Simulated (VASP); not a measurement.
# LiMg2 (C2/c) in VASP: single point with PBEsol

Aim: the single point of LiMg2 with PBEsol.

Everything below comes from runs of VASP 6.6.1. Logs are shortened: lines on timing, memory, paths and dates and some standing lists are left out, and cuts for length are marked.

## 1. The cell of the first run

It takes space group C2/c (No. 15, monoclinic). The conventional cell has a = 9.370 Å, b = 5.401 Å, c = 5.985 Å, α = 90.00°, β = 122.51°, γ = 90.00°. Within 4.0 Å of Li (site symmetry 2) lie 10 Mg at 3.08 to 3.13 Å and 2 Li at 3.14 Å. Within 4.0 Å of Mg (site symmetry 1) lie 7 Mg at 3.07 to 3.16 Å and 5 Li at 3.08 to 3.13 Å.

## 2. Single point, PBEsol

File INCAR:

```
SYSTEM = LiMg2
PREC     = Accurate       ! precision mode
ENCUT    = 520            ! plane-wave cutoff, eV
EDIFF    = 1E-6           ! SCF threshold, eV
ISMEAR   = 0              ! smearing method
SIGMA    = 0.05           ! smearing width, eV
LREAL    = .FALSE.        ! projectors in reciprocal space
LASPH    = .TRUE.         ! aspherical terms in the spheres
NELM     = 80             ! most SCF steps
ALGO     = Fast           ! electronic algorithm
ISIF     = 2              ! what is computed and relaxed
LWAVE    = .FALSE.        ! write WAVECAR
LCHARG   = .FALSE.        ! write CHGCAR
GGA      = PS             ! functional
NBANDS   = 16             ! bands
```

File KPOINTS:

```
regular mesh
0
G
  8 8 8
  0 0 0
```

File POSCAR:

```
LiMg2
1.0
    0.0000000000     -5.4011595200      0.0000000000
   -4.6849547780     -2.7005797600      0.0000000000
   -1.4679566200     -2.7005797600     -5.0469837079
Li Mg
2 4
Direct
    0.9123982100      0.2500000000      0.7500000000
    0.0876017900      0.7500000000      0.2500000000
    0.7559627000      0.4128573200      0.2497285900
    0.4185486100      0.0871426800      0.2502714100
    0.5814513900      0.9128573200      0.7497285900
    0.2440373000      0.5871426800      0.7502714100
```

Potentials or basis: VASP PAW PBE potentials, release 64 (Li_sv, Mg).

Launch:

```sh
cat potpaw_PBE.64/Li_sv/POTCAR potpaw_PBE.64/Mg/POTCAR > POTCAR
mpirun -np 1 vasp_std > vasp.out
```

OUTCAR:

```text
SYSTEM = LiMg2
   PREC = Accurate
   ENCUT = 520
   EDIFF = 1E-6
   ISMEAR = 0
   LREAL = .FALSE.
   LASPH = .TRUE.
   NELM = 80
   ISIF = 2
   GGA = PS

 ion  position               nearest neighbor table
   1  0.912  0.250  0.750-   4 3.08   3 3.08   3 3.08   4 3.08   5 3.11   6 3.11   6 3.13   5 3.13
                             5 3.13   6 3.13
   2  0.088  0.750  0.250-   5 3.08   6 3.08   6 3.08   5 3.08   4 3.11   3 3.11   3 3.13   4 3.13
                             4 3.13   3 3.13
   3  0.756  0.413  0.250-   6 3.07   1 3.08   1 3.08   4 3.10   4 3.10   2 3.11   6 3.11   2 3.13
                             2 3.13   5 3.14   5 3.14   4 3.16
   4  0.419  0.087  0.250-   5 3.07   1 3.08   1 3.08   3 3.10   3 3.10   2 3.11   5 3.11   2 3.13
                             2 3.13   6 3.14   6 3.14   3 3.16
   5  0.581  0.913  0.750-   4 3.07   2 3.08   2 3.08   6 3.10   6 3.10   1 3.11   4 3.11   1 3.13
                             1 3.13   3 3.14   3 3.14   6 3.16
   6  0.244  0.587  0.750-   3 3.07   2 3.08   2 3.08   5 3.10   5 3.10   1 3.11   3 3.11   1 3.13
                             1 3.13   4 3.14   4 3.14   5 3.16

  LATTYP: Found a base centered monoclinic cell.
 ALAT       =     9.3699095560
 B/A-ratio  =     0.5764366761
 C/A-ratio  =     0.6387548221
 COS(beta)  =    -0.5375034073

  Lattice vectors:

 A1 = (  -4.6849547780,  -2.7005797600,   0.0000000000)
 A2 = (  -4.6849547780,   2.7005797600,   0.0000000000)
 A3 = (   3.2169981580,   0.0000000000,  -5.0469837079)

Analysis of symmetry for initial positions (statically):
=====================================================================
 Subroutine PRICEL returns:
 Original cell was already a primitive cell.

 Routine SETGRP: Setting up the symmetry group for a
 base centered monoclinic supercell.

 Subroutine GETGRP returns: Found  4 space group operations
 (whereof  2 operations were pure point group operations)
 out of a pool of  4 trial point group operations.

The static configuration has the point symmetry S_2 .
 The point group associated with its full space group is C_2h.

Analysis of symmetry for dynamics (positions and initial velocities):
=====================================================================
 Subroutine PRICEL returns:
 Original cell was already a primitive cell.

 Routine SETGRP: Setting up the symmetry group for a
 base centered monoclinic supercell.

 Subroutine GETGRP returns: Found  4 space group operations
 (whereof  2 operations were pure point group operations)
 out of a pool of  4 trial point group operations.

The dynamic configuration has the point symmetry S_2 .
 The point group associated with its full space group is C_2h.

 Subroutine INISYM returns: Found  4 space group operations
 (whereof  2 operations are pure point group operations),
 and found     1 'primitive' translations

----------------------------------------------------------------------------------------

                                     Primitive cell

  volume of cell :     127.7098

  direct lattice vectors                    reciprocal lattice vectors
     0.000000000 -5.401159520  0.000000000     0.106724616 -0.185145430  0.068027343
    -4.684954778 -2.700579760  0.000000000    -0.213449232  0.000000000  0.062083460
    -1.467956620 -2.700579760 -5.046983708     0.000000000  0.000000000 -0.198138147

  length of vectors
     5.401159520  5.407581004  5.909320792     0.224269243  0.222294694  0.198138147

  position of ions in fractional coordinates (direct lattice)
     0.912398210  0.250000000  0.750000000
     0.087601790  0.750000000  0.250000000
     0.755962700  0.412857320  0.249728590
     0.418548610  0.087142680  0.250271410
     0.581451390  0.912857320  0.749728590
     0.244037300  0.587142680  0.750271410

  ion indices of the primitive-cell ions
   primitive index   ion index
                 1           1
                 2           2
                 3           3
                 4           4
                 5           5
                 6           6

----------------------------------------------------------------------------------------

 KPOINTS: regular mesh

Automatic generation of k-mesh.
 Grid dimensions read from file:
 generate k-points for:    8    8    8

 Generating k-lattice:

  Cartesian coordinates                     Fractional coordinates (reciprocal lattice)
     0.013340577 -0.023143179  0.008503418     0.125000000  0.000000000  0.000000000
    -0.026681154  0.000000000  0.007760433     0.000000000  0.125000000 -0.000000000
     0.000000000  0.000000000 -0.024767268     0.000000000  0.000000000  0.125000000

  Length of vectors
     0.028033655  0.027786837  0.024767268

  Shift w.r.t. Gamma in fractional coordinates (k-lattice)
     0.000000000  0.000000000  0.000000000

 Subroutine IBZKPT returns following result:
 ===========================================

 Found    150 irreducible k-points:

 Following reciprocal coordinates:
            Coordinates               Weight
  0.000000  0.000000  0.000000      1.000000
  0.125000  0.000000  0.000000      4.000000
  0.250000  0.000000  0.000000      4.000000
  0.375000  0.000000  0.000000      4.000000
  0.500000  0.000000  0.000000      2.000000
  0.000000  0.125000  0.000000      2.000000
[... 16 lines left out ...]
  0.125000  0.375000  0.000000      4.000000
  0.250000  0.375000  0.000000      4.000000
 [... further k-points ...]
   k-points           NKPTS =    150   k-points in BZ     NKDIM =    150   number of bands    NBANDS=     16
   number of dos      NEDOS =    301   number of ions     NIONS =      6
   total plane-waves  NPLWV =  76800
   dimension x,y,z NGX =    40 NGY =   40 NGZ =   48
   dimension x,y,z NGXF=    80 NGYF=   80 NGZF=   96
   ions per type =               2   4
   NGX,Y,Z   is equivalent  to a cutoff of  12.31, 12.30, 13.50 a.u.
   NGXF,Y,Z  is equivalent  to a cutoff of  24.62, 24.59, 27.01 a.u.
 SYSTEM =  LiMg2
   PREC   = accura    normal or accurate (medium, high low for compatibility)
   ISTART =      0    job   : 0-new  1-cont  2-samecut
   ICHARG =      2    charge: 1-file 2-atom 10-const
   ISPIN  =      1    spin polarized calculation?
   LNONCOLLINEAR =      F non collinear calculations
   LSORBIT =      F    spin-orbit coupling
   LASPH  =      T    aspherical Exc in radial PAW
   ENCUT  =  520.0 eV  38.22 Ry    6.18 a.u.  10.04 10.05 10.99*2*pi/ulx,y,z
   NELM   =     80;   NELMIN=  2; NELMDL= -5     # of ELM steps
   EDIFF  = 0.1E-05   stopping-criterion for ELM
   LREAL  =      F    real-space projection
   EDIFFG = 0.1E-04   stopping-criterion for IOM
   NSW    =      0    number of steps for IOM
   IBRION =     -1    ionic relax: 0-MD 1-quasi-New 2-CG
   NFREE  =      0    steps in history (QN), initial steepest desc. (CG)
   ISIF   =      2    stress and relaxation
   ISYM   =      2    0-nonsym 1-usesym 2-fastsym
   POTIM  = 0.5000    time-step for ionic-motion
   TEBEG  =    0.0;   TEEND  =   0.0 temperature during run
   PSTRESS=    0.0 pullay stress
   NELECT =      14.0000    total number of electrons
   NUPDOWN=      -1.0000    fix difference up-down
   EMIN   =  10.00;   EMAX   =-10.00  energy-range for DOS
   EFERMI =   0.00;   METHOD = LEGACY
   ISMEAR =     0;   SIGMA  =   0.05  broadening in eV -4-tet -1-fermi 0-gaus
   EFERMI_NEDOS =   21; number of points for ismear=-14 and -15
   IALGO  =     68    algorithm
   IMIX   =      4    mixing-type and parameters
     AMIX     =   0.40;   BMIX     =  1.00
     AMIX_MAG =   1.60;   BMIX_MAG =  1.00
  volume/ion in A,a.u.               =      21.28       143.64
  Fermi-wavevector in a.u.,A,eV,Ry     =   0.783507  1.480613  8.352383  0.613883
  Thomas-Fermi vector in A             =   1.887449
   LORBIT       =      0    0 simple, 1 ext, 2 COOP (PROOUT), +10 PAW based schemes
   GGA     = PS    functional components
   LHFCALC =     F    Hartree Fock is set to
   AEXX    =    0.0000 exact exchange contribution
   IVDW    =     0    specifies the selected vdW correction
   LEPSILON=     F    determine dielectric tensor
   LRPA    =     F    only Hartree local field effects (RPA)
 non-spin polarized calculation
 RMM-DIIS sequential band-by-band and
 Gauss-broadening in eV      SIGMA  =   0.05
  energy-cutoff  :      520.00
  volume of cell :      127.71
 maximum number of plane-waves:      3460
   NGX = 21   NGY = 21   NGZ = 21

 number of electron      13.9999995 magnetization

 Free energy of the ion-electron system (eV)
  ---------------------------------------------------
  ext. energy  EPLUGINS =         0.00000000
  ---------------------------------------------------
  free energy    TOTEN  =       -11.02297849 eV

  energy without entropy =      -11.01935654  energy(sigma->0) =      -11.02116751

 E-fermi :   2.0680     XC(G=0):  -8.1992

 val. band max:        2.0652899984   @ k =  -0.1250  -0.1250   0.1250
 cond. band min:       2.0761458203   @ k =   0.0000  -0.3750   0.3750
 fundamental gap:      0.0108558219
 Fermi energy:         2.0680306608

 k-point     1 :       0.0000    0.0000    0.0000
  band No.  band energies     occupation
      1     -43.6184      2.00000
      2     -43.6135      2.00000
      3      -4.0895      2.00000
      4       0.9054      2.00000
      5       1.8802      2.00000
      6       2.5721      0.00000
[... 8 lines left out ...]
     15       5.0821      0.00000
     16       6.3192      0.00000

 k-point     2 :       0.1250    0.0000    0.0000
  band No.  band energies     occupation
      1     -43.6185      2.00000
      2     -43.6136      2.00000
      3      -3.9842      2.00000
      4       0.8171      2.00000
      5       1.2546      2.00000
      6       1.9440      1.99955
[... 8 lines left out ...]
     15       6.1155      0.00000
     16       6.6306      0.00000
[... 387 lines left out ...]
      5       0.3789      2.00000
      6       1.1296      2.00000
[... 8 lines left out ...]
     15       7.9678      0.00000
     16       8.3651      0.00000

 k-point    24 :       0.2500    0.3750    0.0000
  band No.  band energies     occupation
      1     -43.6170      2.00000
      2     -43.6151      2.00000
      3      -3.1749      2.00000
      4      -0.4079      2.00000
      5      -0.2097      2.00000
      6       0.6149      2.00000
[... 8 lines left out ...]
     15       7.5032      0.00000
     16       7.7662      0.00000

 [... further k-points ...]

------------------------ aborting loop because EDIFF is reached ----------------------------------------

  FORCE on cell =-STRESS in cart. coord.  units (eV):
  Direction    XX          YY          ZZ          XY          YZ          ZX
  --------------------------------------------------------------------------------------
  -------------------------------------------------------------------------------------
  Total       -0.2046696      0.1418887     -0.0751435      0.0000000      0.0000000      0.2815241
  in kB       -2.5676726      1.7800580     -0.9427086      0.0000000      0.0000000      3.5318474
  external PRESSURE =      -0.5767744 kB  Pullay stress =       0.0000000 kB

 VOLUME and BASIS-vectors are now :
 -----------------------------------------------------------------------------
  energy-cutoff  :      520.00
  volume of cell :      127.71
      direct lattice vectors                 reciprocal lattice vectors
     0.000000000 -5.401159520  0.000000000     0.106724616 -0.185145430  0.068027343
    -4.684954778 -2.700579760  0.000000000    -0.213449232  0.000000000  0.062083460
    -1.467956620 -2.700579760 -5.046983708     0.000000000  0.000000000 -0.198138147

 POSITION                                       TOTAL-FORCE (eV/Angst)
 -----------------------------------------------------------------------------------
     -2.27221     -7.62859     -3.78524         0.000000     -0.029174     -0.000000
     -3.88071     -3.17373     -1.26175         0.000000      0.029174     -0.000000
     -2.30081     -5.87244     -1.26038        -0.005837      0.009424      0.000363
     -0.77565     -3.17186     -1.26312         0.005837      0.009424     -0.000363
     -5.37726     -7.63046     -3.78387        -0.005837     -0.009424      0.000363
     -3.85210     -4.92988     -3.78661         0.005837     -0.009424     -0.000363
 -----------------------------------------------------------------------------------
    total drift:                                0.000000     -0.000000     -0.000000

  FREE ENERGIE OF THE ION-ELECTRON SYSTEM (eV)
  ---------------------------------------------------
  free  energy   TOTEN  =       -11.0229784863 eV

  energy  without entropy=      -11.0193565404  energy(sigma->0) =      -11.02116751
```

Run time: 9.1 min. Hardware: 1 thread of Oxide Virtual Turin-like, shared host; peak memory 0.41 GiB.

What came out:

* Free energy: -11.0230 eV
* Largest force: 0.029 eV/Å
* Band gap on the k mesh: zero (band 7 reaches 2.64 eV, above the bottom of band 8 at 1.23 eV)

Forces in eV/Å, atoms in the order of the input:
```
Li   0.000 -0.029  0.000
Li   0.000  0.029  0.000
Mg  -0.006  0.009  0.000
Mg   0.006  0.009  0.000
Mg  -0.006 -0.009  0.000
Mg   0.006 -0.009  0.000
```

Levels at points of the mesh, in eV from the Fermi level:
```tsv
k point	band 4	band 5	band 6	band 7	band 8	band 9	band 10	band 11
(0.00, 0.00, 0.00)	-1.16	-0.19	0.50	0.52	0.56	0.59	0.81	0.89
(0.50, 0.00, 0.00)	-3.92	-0.95	-0.85	-0.53	-0.45	0.71	1.01	2.67
(0.00, 0.50, 0.00)	-4.44	-0.85	-0.85	-0.43	-0.43	0.98	0.98	2.72
(0.50, 0.50, 0.00)	-3.78	-2.19	-2.15	-1.36	-0.75	3.38	3.88	4.30
(0.00, 0.00, 0.50)	-4.78	0.02	0.02	0.18	0.18	0.82	0.82	3.73
(0.00, 0.50, 0.50)	-3.56	-2.40	-2.11	-1.30	-0.84	3.46	3.89	4.40
```

Caveat: the cutoff is under 1.25 times the usual one of these potentials, so pressure, stress and relaxed cells hold a basis-set (Pulay) error; the PAW data sets were made with another functional, which shifts forces and pressure a little.
